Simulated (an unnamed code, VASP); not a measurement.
## Cross-check of Au (fcc) between VASP and the unnamed code

Aim: how closely do two programs agree when they are given the same cell, functional and k mesh? The cell is taken from a series of runs on this material, whose earlier steps may have relaxed, scaled, displaced or heated it; both programs get it as it stands.

Method: plane waves, with VASP 6.6.1 beside it; r2SCANh with an exact-exchange share of 0.1, in the unnamed code.

**1. Set-up**

It takes space group Fm-3m (No. 225, cubic). The conventional cell has a = 4.124 Å, b = 4.124 Å, c = 4.124 Å, α = 90.00°, β = 90.00°, γ = 90.00°. Nearest to Au lie 12 Au at 2.92 Å.

As a file:

```cif
data_structure
_symmetry_space_group_name_H-M 'Fm-3m'
_symmetry_Int_Tables_number 225
_cell_length_a 4.1240
_cell_length_b 4.1240
_cell_length_c 4.1240
_cell_angle_alpha 90.000
_cell_angle_beta 90.000
_cell_angle_gamma 90.000
_cell_volume 70.14
loop_
_atom_site_label
_atom_site_type_symbol
_atom_site_symmetry_multiplicity
_atom_site_Wyckoff_symbol
_atom_site_fract_x
_atom_site_fract_y
_atom_site_fract_z
_atom_site_occupancy
Au1 Au 4 a 0.00000 0.00000 0.00000 1
```

**2. VASP: single point, r2SCANh with an exact-exchange share of 0.1**

With cell and atoms fixed, the geometry can't cause a difference; cores, projectors, grids and the points listed under the comparison can.

Lines of VASP's logs that name or quote its potential files are left out.

The run reads the wave functions of an earlier VASP run, which isn't shown here.

INCAR

```
SYSTEM = Au
PREC = Accurate
ENCUT = 400
EDIFF = 1E-06
NELM = 100
ISMEAR = -1
SIGMA = 0.05
LREAL = .FALSE.
ALGO = Normal
LHFCALC = .TRUE.
AEXX = 0.1
METAGGA = R2SCAN
LASPH = .TRUE.
NBANDS = 11
PRECFOCK = Fast
LORBIT = 11
LWAVE = .FALSE.
LCHARG = .FALSE.
KPAR = 8
ISIF = 2
```

POSCAR

```
Au
1.0
    0.0000000000      2.0619936086      2.0619936086
    2.0619936086      0.0000000000      2.0619936086
    2.0619936086      2.0619936086      0.0000000000
Au
1
Direct
    0.0000000000      0.0000000000      0.0000000000
```

KPOINTS

```
Automatic mesh
0
Gamma
9 9 9
0 0 0
```

The projector-augmented-wave data sets are Au (PBE family, release 64).

Launch:

```sh
$ mpirun -np 8 vasp_std
```

Numbers of over 12 decimals in the logs are rounded to 6 here.

Output:

```text
[banner, memory and clock lines left out]
running    8 mpi-ranks, on    1 nodes
 distrk:  each k-point on    1 cores,    8 groups
 distr:  one band on    1 cores,    1 groups

 POSCAR found type information on POSCAR Au
 POSCAR found :  1 types and       1 ions
|                                                                             |
|           W    W    AA    RRRRR   N    N  II  N    N   GGGG   !!!           |
|           W    W   A  A   R    R  NN   N  II  NN   N  G    G  !!!           |
|           W    W  A    A  R    R  N N  N  II  N N  N  G       !!!           |
|           W WW W  AAAAAA  RRRRR   N  N N  II  N  N N  G  GGG   !            |
|           WW  WW  A    A  R   R   N   NN  II  N   NN  G    G                |
|           W    W  A    A  R    R  N    N  II  N    N   GGGG   !!!           |
|                                                                             |
|     For optimal performance we recommend to set                             |
|       NCORE = 2 up to number-of-cores-per-socket                            |
|     NCORE specifies how many cores store one orbital (NPAR=cpu/NCORE).      |
|     This setting can greatly improve the performance of VASP for DFT.       |
|     The default, NCORE=1 might be grossly inefficient on modern             |
|     multi-core architectures or massively parallel machines. Do your        |
|     Unfortunately you need to use the default for GW and RPA                |
|     calculations (for HF NCORE is supported but not extensively tested      |
|     yet).                                                                   |
|                                                                             |

|                                                                             |
|               ----> ADVICE to this user running VASP <----                  |
|                                                                             |
|     You enforced a specific xc type in the INCAR file but a different       |
|     [... a line on the potential file left out ...]
|     I HOPE YOU KNOW WHAT YOU ARE DOING!                                     |
|                                                                             |

 LDA part: xc-table for (None), standard interpolation
 found WAVECAR, reading the header
 POSCAR, INCAR and KPOINTS ok, starting setup
 FFT: planning ... GRIDC
 FFT: planning ... GRID_SOFT
 FFT: planning ... GRID
 reading WAVECAR
 the WAVECAR file was read successfully
 initial charge from wavefunction
 entering main loop
       N       E                     dE             d eps       ncg     rms          rms(c)
DAV:   1    -0.462066637512E+02   -0.46207E+02   -0.43462E-01   785   0.504E+00    0.127E+00
DAV:   2    -0.461863521390E+02    0.20312E-01   -0.40362E-02   791   0.190E+00    0.434E-01
DAV:   3    -0.461853373717E+02    0.10148E-02   -0.81629E-03   842   0.832E-01    0.277E-01
DAV:   4    -0.461854365892E+02   -0.99218E-04   -0.53703E-04   848   0.215E-01    0.199E-01
DAV:   5    -0.461854425893E+02   -0.60001E-05   -0.24576E-05   848   0.436E-02    0.127E-01
DAV:   6    -0.461854411748E+02    0.14144E-05   -0.24855E-06   856   0.139E-02    0.769E-02
DAV:   7    -0.461854403530E+02    0.82182E-06   -0.73103E-07   741   0.794E-03
   1 F= -.46185440E+02 E0= -.46185201E+02  d E =-.478629E-03
```

Hardware: 8 MPI ranks of Intel Xeon 6975P-C (Granite Rapids), shared host.

OUTCAR, selected parts (step 2):

```text
ion  position               nearest neighbor table
   1  0.000  0.000  0.000-

  LATTYP: Found a face centered cubic cell.
 ALAT       =     4.1239872172

 Subroutine GETGRP returns: Found 48 space group operations
 (whereof 48 operations were pure point group operations)

The static configuration has the point symmetry O_h .

 Found     35 irreducible k-points:

   k-points           NKPTS =     35   k-points in BZ     NKDIM =    729   number of bands    NBANDS=     11

   dimension x,y,z NGX =    20 NGY =   20 NGZ =   20
   dimension x,y,z NGXF=    40 NGYF=   40 NGZF=   40

   ENCUT  =  400.0 eV  29.40 Ry    5.42 a.u.   4.76  4.76  4.76*2*pi/ulx,y,z

   NELECT =      11.0000    total number of electrons

 k-points in reciprocal lattice and weights: Automatic mesh
   0.00000000  0.00000000  0.00000000       0.001
   0.11111111  0.00000000  0.00000000       0.011
   0.22222222  0.00000000  0.00000000       0.011
   0.33333333  0.00000000  0.00000000       0.011
   0.44444444  0.00000000  0.00000000       0.011
   0.11111111  0.11111111  0.00000000       0.008
   0.22222222  0.11111111  0.00000000       0.033
   0.33333333  0.11111111  0.00000000       0.033
   0.44444444  0.11111111  0.00000000       0.033
[...]
-0.33333333  0.44444444  0.11111111       0.033
  -0.33333333  0.44444444  0.22222222       0.033

  exchange ACFDT corr.  =         0.00000000  see jH, gK, PRB 81, 115126

 average (electrostatic) potential at core
       1 -67.0159

 E-fermi :   9.0726

 k-point     1 :       0.0000    0.0000    0.0000
  band No.  band energies     occupation
    ...
      2       3.4133      2.00000
      3       3.4133      2.00000
      4       3.4133      2.00000
      5       4.8911      2.00000
      6       4.8911      2.00000
      7      24.5836      0.00000
      8      28.5801      0.00000
      9      28.5801      0.00000
     10      28.5801      0.00000
     11      33.6583      0.00000

 k-point     2 :       0.1111    0.0000    0.0000
  band No.  band energies     occupation
    ...
      2       3.2959      2.00000
      3       3.5513      2.00000
      4       3.5513      2.00000
      5       4.8435      2.00000
      6       4.8435      2.00000
      7      24.9549      0.00000
      8      26.3209      0.00000
      9      29.0471      0.00000
     10      29.0471      0.00000
     11      33.8558      0.00000

 k-point     3 :       0.2222    0.0000    0.0000
  band No.  band energies     occupation
    ...
      2       3.2671      2.00000
      3       3.7039      2.00000
      4       3.7039      2.00000
      5       4.9739      2.00000
      6       4.9739      2.00000
      7      21.9285      0.00000
      8      25.7541      0.00000
      9      29.8668      0.00000
     10      29.8668      0.00000
     11      31.8228      0.00000

  Total       -0.0503880     -0.0503880     -0.0503880      0.0000000      0.0000000     -0.0000000
  in kB       -4.6041142     -4.6041142     -4.6041142      0.0000000      0.0000000     -0.0000000
  external PRESSURE =      -4.6041142 kB  Pullay stress =       0.0000000 kB

  energy-cutoff  :      400.00
  volume of cell :       17.53
      direct lattice vectors                 reciprocal lattice vectors
     0.000000000  2.061993609  2.061993609    -0.242483778  0.242483778  0.242483778
     2.061993609  0.000000000  2.061993609     0.242483778 -0.242483778  0.242483778
     2.061993609  2.061993609  0.000000000     0.242483778  0.242483778 -0.242483778

 POSITION                                       TOTAL-FORCE (eV/Angst)
 -----------------------------------------------------------------------------------
      0.00000      0.00000      0.00000         0.000000      0.000000      0.000000
 -----------------------------------------------------------------------------------
    total drift:                                0.000000     -0.000000     -0.000000

  FREE ENERGIE OF THE ION-ELECTRON SYSTEM (eV)
  ---------------------------------------------------
  free  energy   TOTEN  =       -46.1854403530 eV

  energy  without entropy=      -46.1849617240  energy(sigma->0) =      -46.18520104

 total charge
# of ion       s       p       d       tot
------------------------------------------
    1        0.533   0.320   8.821   9.675

[... 3 further parts left out ...]
```

The run ends at a pressure of -0.46 GPa.

**3. The unnamed code: single point, r2SCANh with an exact-exchange share of 0.1**

The unnamed code runs on its default PAW (the set named soft_2) files.

The same cell, functional, mesh and smearing now go to the unnamed code.

input.yaml

```yaml
crystal:
  lattice:
    - [0.0, 2.0619936086, 2.0619936086]
    - [2.0619936086, 0.0, 2.0619936086]
    - [2.0619936086, 2.0619936086, 0.0]
  atoms:
    - { symbol: Au, position: [0.0, 0.0, 0.0] }
basis:
  ecutwfc: 500
  xc_grid: 2
hamiltonian:
  xc: r2scanh
kpoints:
  mp_grid: { grid: [9, 9, 9] }
scf:
  occupations: { method: fermi_dirac, width: 0.05 }
  max_iter: 150
output:
  forces: true
  stress: true
checkpoint:
  write: "../Au.r2scanh.run"
  compress: false
  write_wavefunctions: false
  write_every: 100000
```

Launch:

```sh
$ dft run input.yaml --threads 8 --pin off --max-ram 13189MiB --backend cpu --events-out ev --progress --plain --runs-dir out
```

Output:

```text
Warning: output.stress: scf.convergence.dr2_threshold = 1e-7 eV (the SCF's general default) is looser than the 1e-10 eV advised for a printed stress (1e-10 eV for each atom of the cell: 1). What an SCF threshold leaves in a stress goes as its square root, and in the free energy as the threshold itself, and one threshold admits the most on a small cell: [figures from the program's tests cut] Set scf.convergence.dr2_threshold to 1e-10 eV or tighter. The threshold is an SCF's pass mark: one that does not reach it within its budget of iterations ends unconverged, or closes short of it on a stop that the run arms, and scf.convergence.dr2_threshold's page says what that costs each kind of run
Warning: output.stress: scf.exx.energy_threshold = 1e-6 eV is looser than the 1e-8 eV advised for a stress under a hybrid functional (1e-8 eV for each atom of the cell: 1). Every SCF of the exchange loop can meet its threshold on dr2 while the loop round them stops early: no threshold on dr2 bounds what that leaves in the stress. Set scf.exx.energy_threshold to 1e-8 eV or tighter. The threshold is the loop's pass mark: a loop that does not reach it within its budget of cycles ends unconverged, and scf.exx.energy_threshold's page has the law
Engine: dft, aarch64-unknown-linux-gnu
Pseudopotentials: kind: paw
Pseudopotential: Au, paw, valence charge 19, recommended cutoff 500 eV (meta_gga), Au.paw
Functional definition: r2SCANh
  parameter a = 0.1
  parameter k0 = 0.174
  parameter k1 = 0.065
  parameter a1 = 4.9479
  exchange = (1 - a)*r2scan_x(k0 = k0, k1 = k1, a1 = a1) + a*exact_x
  correlation = r2scan_c
Crystal: 1 atoms, lattice volume = 17.534 Å³
Basis set: ecut = 500 eV, 459 PW (Γ), exchange–correlation on 48×48×48 points (8 copies of the dense FFT grid, shifted against one another)
Bands: 14, of which v1, the nominal top of the filled ones, is band 10 counted from 1 (9 counted from 0)
Symmetry: 48 space group operations
Space group: Fm-3m (ITA 225), of the structure as read, at distance tolerance 2.6e-5 Å
k-points: 35 of 729
Non-local potential: Au, projectors of the file, l = 0: 3, l = 1: 2, l = 2: 2, l = 3: 1
PAW form: soft (Blöchl's): semilocal exchange-correlation on the pseudo side does not see the compensation charge
PAW frozen core: Au, regenerated for the run's functional, and the local potential with it (the file was generated under x = pbe(κ = 0.804, μ = 0.219515), c = pbe(β = 0.066725))
PAW one-centre angular grid: Au, 590 points (default); XC on 160 Gauss nodes
Initial density: superposition of atomic densities (neutral atoms: chi_scale 0, normalization atom), corrected by the library's trained network
Initial wavefunctions: pseudopotential atomic-orbital guess
Functional: x = r2scan, c = r2scan; τ floored in thin density (d = 2e-4 eV/Å³), warm-up for x = 0.9 r2scan + 0.1 exact, c = r2scan; τ floored in thin density (d = 2e-4 eV/Å³)
SCF iter   1: F=—  HF=-13163.540611 eV  |F-HF|=—  |Δ(HF+E_count)|=         —  Δρ=1.36e-2  dr2=3.28e-2  dr2_τ=2.46e-3  ethr=1.77e-3  ⟨swp⟩=8.0  Hψ=2154  notcnv=0
preconditioner: auto → none  [insulator: Δε(μ)=0.694 eV  Ē_g=16.599 eV  σ=0.050 eV  W_gap=0.77  n_scr=8 (ndim 8)  ℏωp=29.4 eV  f_vac=0.000  D(μ)=0.06/eV (n_scr^D=0)]
iter 2 solved again at ethr=1.30e-5 eV; its pass at ethr=1.73e-4 eV (dr2=2.47e-3 eV) is discarded
SCF iter   2: F=—  HF=-13163.535364 eV  |F-HF|=—  |Δ(HF+E_count)|=   5.25e-3  Δρ=5.42e-3  dr2=2.49e-3  dr2_τ=1.93e-3  ethr=1.30e-5  ⟨swp⟩=2.0  Hψ=2026  notcnv=0
SCF iter   3: F=—  HF=-13163.535146 eV  |F-HF|=—  |Δ(HF+E_count)|=   2.18e-4  Δρ=2.23e-3  dr2=3.30e-4  dr2_τ=4.21e-5  ethr=1.30e-5  ⟨swp⟩=3.0  Hψ=946  notcnv=0
SCF iter   4: F=—  HF=-13163.535205 eV  |F-HF|=—  |Δ(HF+E_count)|=   5.88e-5  Δρ=1.41e-4  dr2=1.21e-6  dr2_τ=3.17e-7  ethr=1.74e-6  ⟨swp⟩=2.0  Hψ=833  notcnv=0
SCF iter   5: F=—  HF=-13163.535207 eV  |F-HF|=—  |Δ(HF+E_count)|=   1.60e-6  Δρ=2.54e-5  dr2=5.58e-8  dr2_τ=1.39e-8  ethr=6.37e-9  ⟨swp⟩=3.0  Hψ=1113  notcnv=0
SCF iter   6: F=—  HF=-13163.535207 eV  |F-HF|=—  |Δ(HF+E_count)|=   1.17e-7  Δρ=3.31e-6  dr2=1.07e-9  dr2_τ=4.86e-10  ethr=2.94e-10  ⟨swp⟩=3.0  Hψ=1026  notcnv=0
SCF iter   7: F=-13163.535207 eV  HF=-13163.535207 eV  |F-HF|=7.28e-12  |Δ(HF+E_count)|=  7.28e-11  Δρ=5.87e-7  dr2=2.40e-11  dr2_τ=1.55e-11  ethr=5.65e-12  ⟨swp⟩=3.0  Hψ=1152  notcnv=0
SCF 1 converged in 7 iterations: F = -13163.535207 eV  dr2 = 2.40e-11
  greatest PAW one-centre occupation: 1.003 electrons in one spin orbital (limit 2), on the Au atom at site 0 (counted from 0), in its partial waves of l = 0
Initial density: handed on by an earlier stage of this run
Initial wavefunctions: those handed on with the density
Functional: x = 0.9 r2scan + 0.1 exact, c = r2scan; τ floored in thin density (d = 2e-4 eV/Å³)
Frozen-core exchange: fock
iter 1 solved again at ethr=1.06e-5 eV; its pass at ethr=1.00e-1 eV (dr2=2.02e-3 eV) is discarded
SCF iter   1: F=—  HF=-13162.326459 eV  |F-HF|=—  |Δ(HF+E_count)|=         —  Δρ=3.87e-3  dr2=2.52e-3  dr2_τ=1.16e-4  ethr=1.06e-5  ⟨swp⟩=3.7  Hψ=2048  notcnv=0
preconditioner: auto → none  [insulator: Δε(μ)=0.841 eV  Ē_g=17.517 eV  σ=0.050 eV  W_gap=0.75  n_scr=8 (ndim 8)  ℏωp=29.4 eV  f_vac=0.000  D(μ)=0.06/eV (n_scr^D=0)]
SCF iter   2: F=—  HF=-13162.326107 eV  |F-HF|=—  |Δ(HF+E_count)|=   3.52e-4  Δρ=1.43e-3  dr2=1.03e-4  dr2_τ=1.33e-4  ethr=1.06e-5  ⟨swp⟩=3.0  Hψ=1034  notcnv=0
SCF iter   3: F=—  HF=-13162.326167 eV  |F-HF|=—  |Δ(HF+E_count)|=   6.00e-5  Δρ=6.70e-4  dr2=2.20e-5  dr2_τ=5.71e-6  ethr=5.32e-7  ⟨swp⟩=2.0  Hψ=829  notcnv=0
SCF iter   4: F=—  HF=-13162.326171 eV  |F-HF|=—  |Δ(HF+E_count)|=   3.76e-6  Δρ=7.66e-5  dr2=8.26e-7  dr2_τ=1.41e-7  ethr=1.16e-7  ⟨swp⟩=3.0  Hψ=914  notcnv=0
SCF iter   5: F=-13162.326171 eV  HF=-13162.326171 eV  |F-HF|=7.28e-9  |Δ(HF+E_count)|=   2.87e-7  Δρ=1.26e-5  dr2=2.46e-8  dr2_τ=1.93e-9  ethr=4.34e-9  ⟨swp⟩=3.1  Hψ=1205  notcnv=0  defer=2
SCF 2 converged in 5 iterations: F = -13162.326171 eV  dr2 = 2.46e-8
  greatest PAW one-centre occupation: 1.004 electrons in one spin orbital (limit 2), on the Au atom at site 0 (counted from 0), in its partial waves of l = 0
hybrid outer 1: dexx = +3.619e-4 eV, tail = 4.44e-7 eV
Frozen-core exchange: fock
SCF iter   1: F=—  HF=-13162.326180 eV  |F-HF|=—  |Δ(HF+E_count)|=         —  Δρ=1.39e-5  dr2=1.34e-8  dr2_τ=9.07e-9  ethr=1.17e-8  ⟨swp⟩=4.6  Hψ=1274  notcnv=0
preconditioner: auto → none  [insulator: Δε(μ)=0.830 eV  Ē_g=17.489 eV  σ=0.050 eV  W_gap=0.75  n_scr=8 (ndim 8)  ℏωp=29.4 eV  f_vac=0.000  D(μ)=0.06/eV (n_scr^D=0)]
SCF iter   2: F=-13162.326180 eV  HF=-13162.326180 eV  |F-HF|=2.71e-9  |Δ(HF+E_count)|=   6.90e-9  Δρ=6.31e-6  dr2=1.63e-9  dr2_τ=1.05e-9  ethr=6.93e-11  ⟨swp⟩=3.1  Hψ=1109  notcnv=0  defer=2
SCF 3 converged in 2 iterations: F = -13162.326180 eV  dr2 = 1.63e-9
  Residual-converged pass: ⟨swp⟩=2.3  Hψ=794  notcnv=0  max |occ|·‖R‖ = 2.4e-6 eV (tolerance 2.4e-6 eV)  dr2=1.62e-9  dr2_τ=1.05e-9  dr2_onsite=3.58e-10  max |Δocc| = 2.4e-13
hybrid outer 2: dexx = +3.258e-9 eV, tail = 6.09e-9 eV, Δε = 5.56e-4 eV (about 6.93e-5 eV left of the loop's levels)
hybrid SCF converged: 2 outer / 7 inner (+7 warm-up), last move |dexx| = 3.26e-9 eV, tail = 6.09e-9 eV
Stability not checked: this state was not tested for a lower state beside it, because the functional holds exact exchange (a hybrid, or Hartree-Fock), whose exchange loop this test does not read (fock_operator; see scf.lower_state_search)
Free energy (F): -13162.326180 eV
Frozen-core exchange: fock
Harris-Foulkes:  -13162.326180 eV  (|F-HF|=2.71e-9)
Internal energy: -13162.325701 eV  (E = F + TS)
E sigma→0 (E₀):  -13162.325940 eV
Entropy (-TS):   -0.000479 eV (-0.479 meV/atom)
Fermi energy:    19.934035 eV
--- Per-component energies (eV) ---
  E_band       = -256.998956
  E_kinetic    = 605.626810
  E_local      = -1753.730722  (includes V_loc(G=0)·N_el)
  E_nonlocal   = 76.495242
  E_hartree    = 747.774391
  E_xc         = -198.337075
  E_vxc        = -277.619643  (∫ρ·V_xc dr)
  E_exx        = -31.578763  (= α·E_x^exact, valence–valence)
  E_paw        = -9718.055208  (= ΣΔE_a)
  E_vpaw       = -358.633912  (= ΣTr[D̂ρ^β])
  E_aug_tail   = 0.000760  (compensation charges beyond the density's cutoff)
  E_vtau       = 18.470731  (kinetic-family band-sum trace: ∫τ·v_τ [+ j·A + Jᵃ·Aᵃ] dr)
  E_ewald      = -2889.601612
  E_core_change = -0.919523  (= ΣΔE_core)
  E_smearing   = -0.000479  (= −TS)
  E_closure    = -0.000000  (closes the sum)
  Σ components = -13162.326180   (vs F -13162.326180, Δ=1.82e-12)
--- Forces (eV/Å), atoms counted from 1 ---
  atom   1  Au    -0.00000000     0.00000000    -0.00000000
  max |Σ_I F_I| component: 9.37e-31 eV/Å
--- Stress (GPa, compression-positive) ---
       -0.666432       0.000000      -0.000000
        0.000000      -0.666432       0.000000
       -0.000000       0.000000      -0.666432
  P = ⅓ Tr σ = -0.6664 GPa (-6.664 kbar)
--- Band table (eV; the first three rows and the last of 35) ---
  k-point 0: bands = [... 6 lower, 14.2589, 14.2589, 15.7416, 15.7416, 35.2361, 39.2614]
  k-point 1: bands = [... 6 lower, 14.3969, 14.3969, 15.6934, 15.6934, 35.6288, 37.0557]
  k-point 2: bands = [... 6 lower, 14.5500, 14.5500, 15.8243, 15.8243, 32.7655, 36.4223]
  k-point 34: bands = [... 6 lower, 14.1032, 15.7573, 17.2125, 23.6527, 26.6903, 27.5331]
  guard bands above this table: 2 of the run's 14 bands. The solve was not asked for them (output.publish_guard_bands: true or output.eigenvalues: true publishes all)
```

It took 17 s on 8 threads of Arm Neoverse N1, shared host.

The run ends at a pressure of -0.67 GPa.

**4. Side by side**

Known differences besides the potentials themselves: exact exchange at q = 0 is treated differently, which shows on coarse meshes; VASP keeps PBE cores, the unnamed code makes them for the functional; the data sets hold 19 valence electrons in the unnamed code (on its default PAW (the set named soft_2) files) and 11 in VASP; the cutoff is 500 eV in the unnamed code and 400 eV in VASP; VASP takes a coarser grid for exact exchange (PRECFOCK = Fast). Total energies have different zeros and are not compared.

Compared:

```csv
quantity,unnamed code,VASP,difference
pressure (GPa),-0.67,-0.46,-0.21
```

**5. Summary of results**

```
difference in pressure (single point, r2SCANh with an exact-exchange share of 0.1) : -0.21 GPa
```

**Reading.** The difference in pressure is -0.21 GPa (single point, r2SCANh with an exact-exchange share of 0.1), within the 1 GPa picked in this series as the mark of a large difference. The data sets hold unlike numbers of valence electrons (19 in the unnamed code and 11 in VASP), so part of the differences may come from the potentials. How closely two codes agree says nothing of how well the functional describes the real material.

[Lines on the potential files, build, host, timing and source positions are cut from VASP's logs without a mark.]

[Logs are printed without paths, hosts, clocks, repeated set-up lines and the standing remarks that a program may print on its own settings, such as how far it seeks lower states.]

[Hosts, paths, dates, database ids (printed as entryN), source tags and the programs' standing remarks are cut or masked in the printed files.]

[VASP runs that did not converge can be left out without a line of their own.]
